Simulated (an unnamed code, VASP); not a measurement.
# SnO2 (P4_2/mnm) in two plane-wave programs, part 2 of 3

Wanted: the spread between two codes on one cell, functional and k mesh. The structure shown is the start of the unnamed-code relaxation below; VASP solves that cell, so the two are compared at the walk's first step.

VASP 6.6.1 and the unnamed code.

So far. Step 3 (VASP: single point, PBEsol, start cell, pair 1): The run ends at a pressure of 1.46 GPa, with forces up to 3.3 eV/Å.

## (5) the unnamed code: relaxation, PBEsol

Level of this step: the unnamed code beside VASP: Kohn-Sham DFT, plane waves, PBEsol (unnamed code).

The two programs are compared at the cell with which this relaxation starts, whose forces are those of its first step. This pair takes another composition, Sn24O47, with 71 atoms.

The structure compared here is the start of the unnamed-code relaxation; VASP solves that cell, so the two are compared at the walk's first step.

input.yaml

```yaml
crystal:
  lattice:
    - [4.76781182, 0.0, 0.0]
    - [0.0, 4.76781182, 0.0]
    - [0.0, 0.0, 3.21190266]
  atoms:
    - { symbol: Sn, position: [0.5, 0.5, 0.5] }
    - { symbol: Sn, position: [0.0, 0.0, 0.0] }
    - { symbol: O, position: [0.193728, 0.806272, 0.5] }
    - { symbol: O, position: [0.806272, 0.193728, 0.5] }
    - { symbol: O, position: [0.306272, 0.306272, 0.0] }
    - { symbol: O, position: [0.693728, 0.693728, 0.0] }
  supercell: [2, 2, 3]
  defects: [{ vacancy: 27 }]
basis:
  ecutwfc: 420
  xc_grid: 2
hamiltonian:
  xc: pbesol
  pseudopotentials: { kind: paw, paw: { folder: soft_1 }, xc_functional: pbe }
kpoints:
  mp_grid: { grid: [1, 1, 1], shift: [0.25, 0.25, 0.25] }
scf:
  occupations: { method: fixed }
  max_iter: 60
output:
  forces: true
  charged_corrections:
    epsilon: [4.6, 4.6, 4.91]
    static_epsilon: [13.48, 13.48, 10.42]
    defect_position: [0.403136, 0.596864, 0.5]
relax:
  f_tol: 0.02
  max_steps: 60
  random_displacement: { amplitude: 0.04, seed: 8449 }
checkpoint:
  write: "../q0.relax.run"
  compress: false
  write_wavefunctions: true
  write_every: 100000
```

On the command line:

```bash
dft run input.yaml --threads 32 --pin off --max-ram 84787MiB --backend cuda --events-out ev --progress --plain --runs-dir out --max-vram 78GiB
```

Numbers of over 12 decimals in the logs are rounded to 6 here.

Log:

```text
[...]
Crystal: 71 atoms, lattice volume = 876.157 Å³
Basis set: ecut = 420 eV, 17081 PW (Γ), exchange–correlation on 128×128×144 points (8 copies of the dense FFT grid, shifted against one another)
Bands: 380, of which v1, the nominal top of the filled ones, is band 309 counted from 1 (308 counted from 0)
Symmetry: 1 space group operations
k-points: 1
[...]
F+E_penalty+E_count = -169156.56597674 eV   max|allowed force component| = 1.315e-2 eV/Å
  atoms:
    - { symbol: Sn, position: [0.249193, 0.250360, 0.166443] }
    - { symbol: Sn, position: [-6.185921121166582e-5, 9.281483309203859e-5, -0.000162066] }
    - { symbol: O, position: [0.096043, 0.403259, 0.165783] }
    - { symbol: O, position: [0.401827, 0.096580, 0.167521] }
    - { symbol: O, position: [0.152965, 0.152874, -0.000267332] }
    - { symbol: O, position: [0.347333, 0.346196, 9.491193211374376e-5] }
  [... 65 more lines of this table ...]
[key lines of the parts left out:]
SCF converged after 7 iterations
Free energy (F): -169156.565977 eV
Fermi energy:    10.055245 eV
```

Elapsed: 4.2 s, on 1 × NVIDIA GB200 (shared by up to 2 runs) with 32 threads of Arm Neoverse V2, shared host; peak memory 1.5 GiB.

## (6) VASP: single point, PBEsol, start cell, pair 2

The same cell, functional and mesh now go to VASP, with its own data sets.

INCAR

```
SYSTEM = Sn24O47
PREC = Accurate
ENCUT = 520
EDIFF = 1E-06
NELM = 120
ISMEAR = 0
SIGMA = 0.01
LREAL = Auto
ALGO = Normal
GGA = PS
NBANDS = 360
LORBIT = 11
LWAVE = .FALSE.
LCHARG = .FALSE.
ISIF = 2
ISYM = 0
LASPH = .TRUE.
GGA_COMPAT = .FALSE.
EFERMI = MIDGAP
NCORE = 2
```

POSCAR

```
Sn24O47
1.0
    9.5356236445      0.0000000000      0.0000000000
    0.0000000000      9.5356236445      0.0000000000
    0.0000000000      0.0000000000      9.6357079698
Sn O
24 47
Direct
    0.2492757777      0.2535754441      0.1687473308
    0.9966441629      0.0020973982      0.9985470710
    0.2531559644      0.2514780458      0.4977319793
    0.9992659106      0.0011535690      0.3293997711
    0.2460248105      0.2503244768      0.8320094408
    0.9981123416      0.9967490328      0.6685549230
    0.2504293467      0.7528610889      0.1636620791
    0.0040899265      0.4988661652      0.0000000000
    0.2464442901      0.7481419429      0.4987697858
    0.0031460973      0.4981320758      0.3353152680
    0.2475978591      0.7491906420      0.8300376086
    0.9997902602      0.5031658315      0.6639885746
    0.7531756986      0.2493806476      0.1639734210
    0.5036901811      0.9985318213      0.0012453678
    0.7469883739      0.2529462246      0.4996000310
    0.4991807749      0.0010486991      0.3293997711
    0.7507636907      0.2483319485      0.8370946925
    0.5025366120      0.9988464310      0.6635734520
    0.7490857721      0.7508685606      0.1706153824
    0.5025366120      0.4969785068      0.0014529290
    0.7475127234      0.7495052517      0.5033361342
    0.5027463519      0.4978174661      0.3356266099
    0.7535951782      0.7481419429      0.8321132215
    0.5007538236      0.4973979864      0.6634696714
    0.0929147409      0.4020712376      0.1659452533
    0.4027004571      0.0929147409      0.1655301307
    0.1499639723      0.1510126714      0.9983395097
    0.3497411522      0.3452317460      0.0025945162
    0.0972144072      0.3992397500      0.4985622245
    0.4030150668      0.0930196108      0.5015718632
    0.1535295493      0.1573048660      0.3328245325
    0.3438684372      0.3457560956      0.3360417325
    0.0927050011      0.4024907172      0.8328396860
    0.4067903836      0.0975290169      0.8313867570
    0.1546831183      0.1502785820      0.6692813875
    0.3479583637      0.3507898513      0.6656490649
    0.0946975294      0.9032445408      0.1702002598
    0.4045881155      0.5978633609      0.1629356146
    0.1495444926      0.6551223321      0.9989621935
    0.3465950548      0.8430492121      0.9983395097
    0.0988923258      0.9067052479      0.5009491794
    0.1498591024      0.6533395436      0.3358341712
    0.3456512256      0.8429443421      0.3328245325
    0.0979484966      0.9037688904      0.8293111440
    0.4016517580      0.5958708326      0.8370946925
    0.1522711103      0.6563807710      0.6640923552
    0.3460707053      0.8503901058      0.6645074778
    0.6009045883      0.4038540261      0.1675019630
    0.9017763620      0.0966900577      0.1706153824
    0.6557515516      0.1498591024      0.0006226839
    0.8437833014      0.3489021929      0.9980281677
    0.5972341414      0.4073147331      0.4994962503
    0.9038737603      0.1009897240      0.5005340568
    0.6493544870      0.1527954599      0.3350039260
    0.8440979112      0.3495314123      0.3315791647
    0.5974438812      0.4071049933      0.8343963957
    0.9028250612      0.0991020656      0.8368871312
    0.6490398773      0.1535295493      0.6657528456
    0.8437833014      0.3444976566      0.6682435811
    0.5982828405      0.9028250612      0.1706153824
    0.9031396709      0.6002753688      0.1642847630
    0.6511372755      0.6506129259      0.0026982968
    0.8496560164      0.8499706262      0.0001037806
    0.5932490848      0.9050273293      0.5008453987
    0.9045029797      0.6001704989      0.4979395406
    0.6553320719      0.6566953808      0.3332396550
    0.8445173908      0.8453563501      0.3302300163
    0.5945075237      0.9033494107      0.8298300473
    0.9036640204      0.6006948484      0.8316980989
    0.6512421454      0.6556466817      0.6638847939
    0.8459855696      0.8508095855      0.6678284585
```

KPOINTS

```
Points of the shifted mesh
1
Reciprocal
 0.2500000000  0.2500000000  0.2500000000 1
```

Potentials, in the order of the species: Sn_d and O (PBE family, release 64).

On the command line:

```bash
mpirun -np 8 vasp_std
```

Log:

```text
[banner, memory and clock lines left out]
running    8 mpi-ranks, on    1 nodes
[...]
[... a notice as in an earlier step ...]

 LDA part: xc-table for (Slater+PW92), standard interpolation
 POSCAR, INCAR and KPOINTS ok, starting setup
[...]
entering main loop
       N       E                     dE             d eps       ncg     rms          rms(c)
DAV:   1     0.138247230697E+05    0.13825E+05   -0.23140E+05   720   0.273E+03
DAV:   2     0.297062280581E+04   -0.10854E+05   -0.10445E+05   720   0.860E+02
DAV:   3    -0.102587720234E+03   -0.30732E+04   -0.29252E+04   760   0.350E+02
DAV:   4    -0.509985068228E+03   -0.40740E+03   -0.39808E+03   832   0.134E+02
[...]
DAV:  14    -0.465732574335E+03   -0.31306E-05   -0.58771E-05  1000   0.341E-02    0.125E-02
DAV:  15    -0.465732573592E+03    0.74334E-06   -0.21858E-05   944   0.207E-02    0.516E-03
DAV:  16    -0.465732572910E+03    0.68199E-06   -0.74059E-06   704   0.101E-02
   1 F= -.46573257E+03 E0= -.46573257E+03  d E =0.000000E+00
```

From OUTCAR (step 6):

```text
 POSITION                                       TOTAL-FORCE (eV/Angst)
 -----------------------------------------------------------------------------------
      2.37700      2.41800      1.62600         0.078557     -0.889335     -1.014723
      9.50362      0.02000      9.62171         0.669784     -0.441425      0.489223
      2.41400      2.39800      4.79600        -0.421675     -1.395748      1.402770
      9.52862      0.01100      3.17400        -0.032488     -0.122251      1.894958
      2.34600      2.38700      8.01700         0.883506     -0.589603      0.404909
      9.51762      9.50462      6.44200         0.423483      1.203025     -0.909890
      2.38800      7.17900      1.57700        -0.128394     -0.486681      0.249503
      0.03900      4.75700      0.00000        -1.103838      0.601465      0.047274
      2.35000      7.13400      4.80600         0.574977      0.953562     -0.025618
      0.03000      4.75000      3.23100        -1.027428      0.285671     -0.907266
      2.36100      7.14400      7.99800         0.865920      0.255803      0.592822
      9.53362      4.79800      6.39800        -0.586078     -0.757032      0.335379
      7.18200      2.37800      1.58000        -0.513397      0.147969      0.967914
      4.80300      9.52162      0.01200        -0.724718     -0.314013     -0.965100
[...]
-----------------------------------------------------------------------------------
    total drift:                                0.014298     -0.036192     -0.057418

  FREE ENERGIE OF THE ION-ELECTRON SYSTEM (eV)
  ---------------------------------------------------
  free  energy   TOTEN  =      -465.7325729097 eV

  energy  without entropy=     -465.7325729097  energy(sigma->0) =     -465.73257291
```

The run ends at a pressure of 1.92 GPa, with forces up to 2.0 eV/Å.

## (7) Side by side

What differs besides the data sets and the points named for the pairs above, as far as they apply: fixed occupations in the unnamed code, narrow Gaussian smearing in VASP. Total energies have different zeros and are not compared.

Forces on 9 of the 71 atoms, those with the largest forces and the largest differences (eV/Å; atoms numbered as in POSCAR):

| atom | unnamed code x, y, z | VASP x, y, z |
| --- | --- | --- |
| Sn3 | -0.427, -1.387, 1.366 | -0.422, -1.396, 1.403 |
| Sn4 | -0.043, -0.126, 1.866 | -0.032, -0.122, 1.895 |
| Sn6 | 0.427, 1.172, -0.898 | 0.423, 1.203, -0.910 |
| Sn9 | 0.532, 0.986, -0.024 | 0.575, 0.954, -0.026 |
| Sn19 | 0.391, -0.360, -1.563 | 0.375, -0.358, -1.590 |
| Sn22 | -0.486, 0.966, -1.192 | -0.507, 0.994, -1.170 |
| Sn23 | -1.046, 0.580, 1.105 | -1.070, 0.575, 1.119 |
| Sn24 | -0.341, 0.992, 1.445 | -0.363, 1.036, 1.404 |
| O32 | 0.771, 0.754, -0.467 | 0.807, 0.788, -0.471 |

The forces differ by 16 meV/Å r.m.s., which is 2.8 % of the r.m.s. force of 0.584 eV/Å (both taken over all components).

## (8) the unnamed code: relaxation, PBEsol

The two programs are compared at the cell with which this relaxation starts, whose forces are those of its first step.

The structure compared here is the start of the unnamed-code relaxation; VASP solves that cell, so the two are compared at the walk's first step.

Edit input.yaml of step 5 so:

```diff
@@ -14,2 +14,3 @@
   defects: [{ vacancy: 27 }]
+total_charge: 1
 basis:
@@ -22,2 +23,6 @@
   mp_grid: { grid: [1, 1, 1], shift: [0.25, 0.25, 0.25] }
+magnetization:
+  spin_polarized: true
+  initial_magnetization: 1
+  spin_locking: { lock_magnetization: hard }
 scf:
@@ -34,5 +39,5 @@
   max_steps: 60
-  random_displacement: { amplitude: 0.04, seed: 8449 }
+  random_displacement: { amplitude: 0.04, seed: 8450 }
 checkpoint:
-  write: "../q0.relax.run"
+  write: "../qp1_M1.relax.run"
   compress: false
```

On the command line:

```bash
dft run input.yaml --threads 32 --pin off --max-ram 84787MiB --backend cuda --events-out ev --progress --plain --runs-dir out --max-vram 78GiB
```

Log:

```text
[...]
Crystal: 71 atoms, lattice volume = 876.157 Å³
Basis set: ecut = 420 eV, 17081 PW (Γ), exchange–correlation on 128×128×144 points (8 copies of the dense FFT grid, shifted against one another)
Bands: 380, of which v1, the nominal top of the filled ones, is band 309 counted from 1 (308 counted from 0)
Symmetry: 1 space group operations
k-points: 1
[...]
atoms:
    - { symbol: Sn, position: [0.248631, 0.250351, 0.166822] }
    - { symbol: Sn, position: [0.00276433, -0.00307689, 0.00039097] }
    - { symbol: O, position: [0.096096, 0.403754, 0.167103] }
    - { symbol: O, position: [0.401056, 0.096125, 0.168530] }
    - { symbol: O, position: [0.152972, 0.152181, 0.000371896] }
    - { symbol: O, position: [0.346853, 0.346604, 0.000609218] }
  [... 65 more lines of this table ...]
[key lines of the parts left out:]
SCF converged after 7 iterations
Magnetization: 1.0000 μB (309.0000 up, 308.0000 down)
Free energy (F): -169166.926841 eV
Fermi energy:    10.304542 (↑ 10.304542, ↓ 8.853363) eV
```

Wall time 4 s (1 × NVIDIA GB200 (shared by up to 2 runs) with 32 threads of Arm Neoverse V2, shared host); peak memory 1.8 GiB.

(Part 2 of 3 ends here.)

[Lines on the potential files, build, host, timing and source positions are cut from VASP's logs without a mark.]

[Logs are printed without paths, hosts, clocks, repeated set-up lines and the standing remarks that a program may print on its own settings, such as how far it seeks lower states.]

[Hosts, paths, dates, database ids (printed as entryN), source tags and the programs' standing remarks are cut or masked in the printed files.]

[VASP runs that did not converge can be left out without a line of their own.]
